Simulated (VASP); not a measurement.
# Zr3Zn (I4/mmm) in VASP: notebook

Zr3Zn is run at these levels: PBEsol; tasks: single point.

All numbers are computed with VASP 6.6.1; they aren't measurements. Logs are shortened: lines on timing, memory, paths and dates and some standing lists are left out, and cuts for length are marked.

## (1) The cell of the first run

The structure is tetragonal, space group I4/mmm (No. 139). The conventional cell has a = 4.232 Å, b = 4.232 Å, c = 8.849 Å, α = 90.00°, β = 90.00°, γ = 90.00°. Zr (site symmetry -4m2) has 8 Zr at 2.99 to 3.06 Å and 4 Zn at 3.06 Å within 3.9 Å. Zr (site symmetry 4/mmm) has 4 Zn at 2.99 Å and 8 Zr at 3.06 Å within 3.9 Å. Zn (site symmetry 4/mmm) has 12 Zr at 2.99 to 3.06 Å within 3.9 Å.

## (2) Single point, PBEsol

Contents of INCAR:

```
SYSTEM = Zr3Zn
PREC = Accurate
ENCUT = 520
EDIFF = 1E-6
ISMEAR = 0
SIGMA = 0.1
LREAL = .FALSE.
LASPH = .TRUE.
NELM = 60
ALGO = Fast
ISIF = 2
LWAVE = .FALSE.
LCHARG = .TRUE.
GGA = PS
LELF = .TRUE.
LVHAR = .TRUE.
NBANDS = 32
```

Contents of KPOINTS:

```
regular mesh
0
G
  14 14 14
  0 0 0
```

Contents of POSCAR:

```
Zr3Zn
1.0
   -2.1159130786      2.1159130786      4.4242807619
    2.1159130786     -2.1159130786      4.4242807619
    2.1159130786      2.1159130786     -4.4242807619
Zr Zn
3 1
Direct
    0.7500000000      0.2500000000      0.5000000000
    0.2500000000      0.7500000000      0.5000000000
    0.5000000000      0.5000000000      0.0000000000
    0.0000000000      0.0000000000      0.0000000000
```

Potentials or basis: VASP PAW PBE potentials, release 64 (Zr_sv, Zn).

Command:

```bash
$ cat potpaw_PBE.64/Zr_sv/POTCAR potpaw_PBE.64/Zn/POTCAR > POTCAR
$ mpirun -np 1 vasp_std > vasp.out
```

OUTCAR:

```text
SYSTEM = Zr3Zn
   PREC = Accurate
   ENCUT = 520
   EDIFF = 1E-6
   ISMEAR = 0
   LREAL = .FALSE.
   LASPH = .TRUE.
   NELM = 60
   ISIF = 2
   GGA = PS

 ion  position               nearest neighbor table
   1  0.750  0.250  0.500-   2 2.99   2 2.99   2 2.99   2 2.99   4 3.06   3 3.06   4 3.06   4 3.06
                             3 3.06   3 3.06   4 3.06   3 3.06
   2  0.250  0.750  0.500-   1 2.99   1 2.99   1 2.99   1 2.99   4 3.06   3 3.06   4 3.06   3 3.06
                             4 3.06   4 3.06   3 3.06   3 3.06
   3  0.500  0.500  0.000-   4 2.99   4 2.99   4 2.99   4 2.99   2 3.06   1 3.06   2 3.06   1 3.06
                             2 3.06   2 3.06   1 3.06   1 3.06
   4  0.000  0.000  0.000-   3 2.99   3 2.99   3 2.99   3 2.99   2 3.06   1 3.06   2 3.06   2 3.06
                             1 3.06   1 3.06   2 3.06   1 3.06

  LATTYP: Found a body centered tetragonal cell.
 ALAT       =     4.2318261572
 C/A-ratio  =     2.0909558179

  Lattice vectors:

 A1 = (  -2.1159130786,   2.1159130786,   4.4242807619)
 A2 = (   2.1159130786,  -2.1159130786,   4.4242807619)
 A3 = (   2.1159130786,   2.1159130786,  -4.4242807619)

Analysis of symmetry for initial positions (statically):
=====================================================================
 Subroutine PRICEL returns:
 Original cell was already a primitive cell.

 Routine SETGRP: Setting up the symmetry group for a
 body centered tetragonal supercell.

 Subroutine GETGRP returns: Found 16 space group operations
 (whereof 16 operations were pure point group operations)
 out of a pool of 16 trial point group operations.

The static configuration has the point symmetry D_4h.

Analysis of symmetry for dynamics (positions and initial velocities):
=====================================================================
 Subroutine PRICEL returns:
 Original cell was already a primitive cell.

 Routine SETGRP: Setting up the symmetry group for a
 body centered tetragonal supercell.

 Subroutine GETGRP returns: Found 16 space group operations
 (whereof 16 operations were pure point group operations)
 out of a pool of 16 trial point group operations.

The dynamic configuration has the point symmetry D_4h.

 Subroutine INISYM returns: Found 16 space group operations
 (whereof 16 operations are pure point group operations),
 and found     1 'primitive' translations

----------------------------------------------------------------------------------------

                                     Primitive cell

  volume of cell :      79.2316
[... 90 lines left out ...]
   LASPH  =      T    aspherical Exc in radial PAW
   ENCUT  =  520.0 eV  38.22 Ry    6.18 a.u.   9.93  9.93  9.93*2*pi/ulx,y,z
   NELM   =     60;   NELMIN=  2; NELMDL= -5     # of ELM steps
   EDIFF  = 0.1E-05   stopping-criterion for ELM
   LREAL  =      F    real-space projection
   EDIFFG = 0.1E-04   stopping-criterion for IOM
   NSW    =      0    number of steps for IOM
   IBRION =     -1    ionic relax: 0-MD 1-quasi-New 2-CG
   NFREE  =      0    steps in history (QN), initial steepest desc. (CG)
   ISIF   =      2    stress and relaxation
   ISYM   =      2    0-nonsym 1-usesym 2-fastsym
   POTIM  = 0.5000    time-step for ionic-motion
   TEBEG  =    0.0;   TEEND  =   0.0 temperature during run
   PSTRESS=    0.0 pullay stress
   NELECT =      48.0000    total number of electrons
   NUPDOWN=      -1.0000    fix difference up-down
   EMIN   =  10.00;   EMAX   =-10.00  energy-range for DOS
   EFERMI =   0.00;   METHOD = LEGACY
   ISMEAR =     0;   SIGMA  =   0.10  broadening in eV -4-tet -1-fermi 0-gaus
   EFERMI_NEDOS =   21; number of points for ismear=-14 and -15
   IALGO  =     68    algorithm
   IMIX   =      4    mixing-type and parameters
     AMIX     =   0.40;   BMIX     =  1.00
     AMIX_MAG =   1.60;   BMIX_MAG =  1.00
  volume/ion in A,a.u.               =      19.81       133.67
  Fermi-wavevector in a.u.,A,eV,Ry     =   1.385232  2.617709 26.107775  1.918867
  Thomas-Fermi vector in A             =   2.509661
   LORBIT       =      0    0 simple, 1 ext, 2 COOP (PROOUT), +10 PAW based schemes
   GGA     = PS    functional components
   LHFCALC =     F    Hartree Fock is set to
   AEXX    =    0.0000 exact exchange contribution
   IVDW    =     0    specifies the selected vdW correction
   LEPSILON=     F    determine dielectric tensor
   LRPA    =     F    only Hartree local field effects (RPA)
 non-spin polarized calculation
 RMM-DIIS sequential band-by-band and
 Gauss-broadening in eV      SIGMA  =   0.10
  energy-cutoff  :      520.00
  volume of cell :       79.23
 maximum number of plane-waves:      2152
   NGX = 19   NGY = 19   NGZ = 19

 number of electron      48.0000001 magnetization

 Free energy of the ion-electron system (eV)
  ---------------------------------------------------
  ext. energy  EPLUGINS =         0.00000000
  ---------------------------------------------------
  free energy    TOTEN  =       -29.40408386 eV

  energy without entropy =      -29.39308836  energy(sigma->0) =      -29.39858611

 E-fermi :   8.1895     XC(G=0): -11.6222

 val. band max:        8.1876975255   @ k =   0.5000   0.1429   0.0000
 cond. band min:       8.1902909361   @ k =  -0.2857  -0.3571   0.0714
 fundamental gap:      0.0025934106
 Fermi energy:         8.1894554351

 k-point     1 :       0.0000    0.0000    0.0000
  band No.  band energies     occupation
      1     -40.2104      2.00000
      2     -39.9733      2.00000
      3     -39.9104      2.00000
      4     -18.7166      2.00000
      5     -18.5379      2.00000
      6     -18.5379      2.00000
[... 829 lines left out ...]
     31      12.0813      0.00000
     32      12.3154      0.00000

 [... further k-points ...]
[... 5 lines left out ...]
  --------------------------------------------------------------------------------------
  -------------------------------------------------------------------------------------
  Total        0.0856304      0.0856304      0.0748597      0.0000000      0.0000000      0.0000000
  in kB        1.7315699      1.7315699      1.5137717      0.0000000      0.0000000      0.0000000
  external PRESSURE =       1.6589705 kB  Pullay stress =       0.0000000 kB

 VOLUME and BASIS-vectors are now :
 -----------------------------------------------------------------------------
  energy-cutoff  :      520.00
  volume of cell :       79.23
      direct lattice vectors                 reciprocal lattice vectors
    -2.115913079  2.115913079  4.424280762     0.000000000  0.236304603  0.113012719
     2.115913079 -2.115913079  4.424280762     0.236304603  0.000000000  0.113012719
     2.115913079  2.115913079 -4.424280762     0.236304603  0.236304603  0.000000000

 POSITION                                       TOTAL-FORCE (eV/Angst)
 -----------------------------------------------------------------------------------
      0.00000      2.11591      2.21214        -0.000000      0.000000      0.000000
      2.11591      0.00000      2.21214        -0.000000      0.000000     -0.000000
      0.00000      0.00000      4.42428         0.000000     -0.000000     -0.000000
      0.00000      0.00000      0.00000         0.000000     -0.000000     -0.000000
 -----------------------------------------------------------------------------------
    total drift:                               -0.000000     -0.000000      0.000000

  FREE ENERGIE OF THE ION-ELECTRON SYSTEM (eV)
  ---------------------------------------------------
  free  energy   TOTEN  =       -29.4040838597 eV

  energy  without entropy=      -29.3930883553  energy(sigma->0) =      -29.39858611
```

OSZICAR:

```text
N       E                     dE             d eps       ncg     rms          rms(c)
DAV:   1     0.536769440041E+03    0.53677E+03   -0.24212E+04 15664   0.172E+03
DAV:   2     0.208518492341E+02   -0.51592E+03   -0.49786E+03 16736   0.481E+02
DAV:   3    -0.275221386150E+02   -0.48374E+02   -0.46217E+02 25096   0.130E+02
[... 20 lines left out ...]
RMM:  24    -0.294040805023E+02   -0.11289E-05   -0.13161E-05 17920   0.247E-02    0.109E-03
RMM:  25    -0.294040815470E+02   -0.10447E-05   -0.12758E-05 17122   0.236E-02    0.349E-04
RMM:  26    -0.294040823780E+02   -0.83106E-06   -0.10549E-05 17148   0.229E-02    0.116E-03
RMM:  27    -0.294040832115E+02   -0.83341E-06   -0.10881E-05 16841   0.221E-02    0.411E-04
RMM:  28    -0.294040838597E+02   -0.64827E-06   -0.88913E-06 16555   0.214E-02
   1 F= -.29404084E+02 E0= -.29398586E+02  d E =-.109955E-01
```

stdout:

```text
POSCAR found type information on POSCAR ZrZn
 POSCAR found :  2 types and       4 ions
 scaLAPACK will be used
 -----------------------------------------------------------------------------
|                                                                             |
|                                                                             |
[... 31 lines left out ...]
WARNING in EDDRMM: call to ZHEGV failed, returncode =   8  4     19
WARNING in EDDRMM: call to ZHEGV failed, returncode =   8  4      7
WARNING in EDDRMM: call to ZHEGV failed, returncode =   6  3     21
WARNING in EDDRMM: call to ZHEGV failed, returncode =   6  3     26
WARNING in EDDRMM: call to ZHEGV failed, returncode =   6  3     30
WARNING in EDDRMM: call to ZHEGV failed, returncode =   6  3     30
WARNING in EDDRMM: call to ZHEGV failed, returncode =   8  4      6
WARNING in EDDRMM: call to ZHEGV failed, returncode =   8  4     32
```

Run time: 47 min. Hardware: 1 thread of AMD EPYC 7R13, shared host; peak memory 0.64 GiB.

What came out:

| Quantity | Value |
| --- | --- |
| Free energy | -29.4041 eV |
| Pressure | 0.2 GPa |
| Band gap on the k mesh | zero (bands 24 and 25 overlap by 0.57 eV) |

Caveat: the PAW data sets were made with another functional, which shifts forces and pressure a little.

## (3) Single point, PBEsol

This run uses another cell than the first one, of 20.57 Å³/atom.

Contents of INCAR:

```
SYSTEM = Zr3Zn
PREC = Accurate
ENCUT = 500
EDIFF = 1E-6
ISMEAR = 0
SIGMA = 0.1
LREAL = .False.
LASPH = .True.
NELM = 120
ALGO = Normal
ISIF = 2
LWAVE = .False.
LCHARG = .False.
GGA = PS
NBANDS = 32
GGA_COMPAT = .False.
```

Contents of KPOINTS:

```
regular mesh
0
Gamma
  6 6 6
  0 0 0
```

Contents of POSCAR:

```
Zr3Zn
1.0
   -2.1401778700      2.1401778700      4.4910052100
    2.1401778700     -2.1401778700      4.4910052100
    2.1401778700      2.1401778700     -4.4910052100
Zr Zn
3 1
Direct
    0.7500000000      0.2500000000      0.5000000000
    0.2500000000      0.7500000000      0.5000000000
    0.5000000000      0.5000000000      0.0000000000
    0.0000000000      0.0000000000      0.0000000000
```

Potentials or basis: VASP PAW PBE potentials, release 64 (Zr_sv, Zn).

Command:

```bash
$ cat potpaw_PBE.64/Zr_sv/POTCAR potpaw_PBE.64/Zn/POTCAR > POTCAR
$ mpirun -np 1 vasp_std > vasp.out
```

OUTCAR:

```text
SYSTEM = Zr3Zn
   PREC = Accurate
   ENCUT = 500
   EDIFF = 1E-6
   ISMEAR = 0
   LREAL = .False.
   LASPH = .True.
   NELM = 120
   ISIF = 2
   GGA = PS

 ion  position               nearest neighbor table
   1  0.750  0.250  0.500-   2 3.03   2 3.03   2 3.03   2 3.03   3 3.10   3 3.10   4 3.10   4 3.10
                             4 3.10   3 3.10   4 3.10   3 3.10
   2  0.250  0.750  0.500-   1 3.03   1 3.03   1 3.03   1 3.03   4 3.10   4 3.10   3 3.10   3 3.10
                             4 3.10   3 3.10   4 3.10   3 3.10
   3  0.500  0.500  0.000-   4 3.03   4 3.03   4 3.03   4 3.03   2 3.10   2 3.10   1 3.10   1 3.10
                             2 3.10   1 3.10   2 3.10   1 3.10
   4  0.000  0.000  0.000-   3 3.03   3 3.03   3 3.03   3 3.03   1 3.10   1 3.10   2 3.10   2 3.10
[... 1045 lines left out ...]
  Total       -1.7499276     -1.7499276     -1.7762246      0.0000000      0.0000000      0.0000000
  in kB      -34.0743349    -34.0743349    -34.5863862      0.0000000      0.0000000      0.0000000
  external PRESSURE =     -34.2450186 kB  Pullay stress =       0.0000000 kB

 VOLUME and BASIS-vectors are now :
 -----------------------------------------------------------------------------
  energy-cutoff  :      500.00
  volume of cell :       82.28
      direct lattice vectors                 reciprocal lattice vectors
    -2.140177870  2.140177870  4.491005210     0.000000000  0.233625442  0.111333650
     2.140177870 -2.140177870  4.491005210     0.233625442  0.000000000  0.111333650
     2.140177870  2.140177870 -4.491005210     0.233625442  0.233625442  0.000000000

 POSITION                                       TOTAL-FORCE (eV/Angst)
 -----------------------------------------------------------------------------------
      0.00000      2.14018      2.24550         0.000000     -0.000000     -0.000000
      2.14018      0.00000      2.24550        -0.000000      0.000000      0.000000
      0.00000      0.00000      4.49101         0.000000     -0.000000      0.000000
      0.00000      0.00000      0.00000         0.000000     -0.000000      0.000000
 -----------------------------------------------------------------------------------
    total drift:                               -0.000000     -0.000000      0.000000

  FREE ENERGIE OF THE ION-ELECTRON SYSTEM (eV)
  ---------------------------------------------------
  free  energy   TOTEN  =       -29.3693792513 eV

  energy  without entropy=      -29.3558605668  energy(sigma->0) =      -29.36261991
```

OSZICAR:

```text
N       E                     dE             d eps       ncg     rms          rms(c)
DAV:   1     0.531436637899E+03    0.53144E+03   -0.23515E+04  1920   0.168E+03
DAV:   2     0.211774152202E+02   -0.51026E+03   -0.49242E+03  2080   0.473E+02
DAV:   3    -0.273766967784E+02   -0.48554E+02   -0.46470E+02  3040   0.128E+02
DAV:   4    -0.305958858485E+02   -0.32192E+01   -0.31797E+01  2768   0.267E+01
DAV:   5    -0.307402675667E+02   -0.14438E+00   -0.14436E+00  2656   0.549E+00    0.200E+01
DAV:   6    -0.295461418306E+02    0.11941E+01   -0.33514E+00  2288   0.196E+01    0.860E+00
DAV:   7    -0.293930395027E+02    0.15310E+00   -0.14349E+00  2880   0.895E+00    0.183E+00
DAV:   8    -0.293684647429E+02    0.24575E-01   -0.16512E-01  2568   0.393E+00    0.112E+00
DAV:   9    -0.293704824775E+02   -0.20177E-02   -0.37893E-02  2560   0.152E+00    0.308E-01
DAV:  10    -0.293694517791E+02    0.10307E-02   -0.93920E-03  2544   0.934E-01    0.821E-02
DAV:  11    -0.293693334207E+02    0.11836E-03   -0.11650E-03  2528   0.206E-01    0.682E-02
DAV:  12    -0.293693782079E+02   -0.44787E-04   -0.10835E-04  2760   0.846E-02    0.109E-02
DAV:  13    -0.293693801989E+02   -0.19910E-05   -0.82395E-06  2664   0.191E-02    0.489E-03
DAV:  14    -0.293693792513E+02    0.94761E-06   -0.63642E-07  1352   0.650E-03
   1 F= -.29369379E+02 E0= -.29362620E+02  d E =-.135187E-01
```

stdout:

```text
POSCAR found type information on POSCAR ZrZn
 POSCAR found :  2 types and       4 ions
 scaLAPACK will be used
 -----------------------------------------------------------------------------
|                                                                             |
|                                                                             |
|     You enforced a specific xc type in the INCAR file but a different       |
|     I HOPE YOU KNOW WHAT YOU ARE DOING!                                     |
|                                                                             |
 -----------------------------------------------------------------------------

 LDA part: xc-table for (Slater+PW92), standard interpolation
 POSCAR, INCAR and KPOINTS ok, starting setup
 FFT: planning ... GRIDC
 FFT: planning ... GRID_SOFT
 FFT: planning ... GRID
 WAVECAR not read
 entering main loop
```

It took 2.6 min on 1 thread of Intel Xeon 8481C, shared host; peak memory 0.27 GiB.

What came out:

```yaml
Free_energy: -29.3694 eV
Pressure: -3.4 GPa
Band_gap_on_the_k_mesh: zero (bands 24 and 25 overlap by 0.42 eV)
```

Caveat: the cell stands under tension; the PAW data sets were made with another functional, which shifts forces and pressure a little.
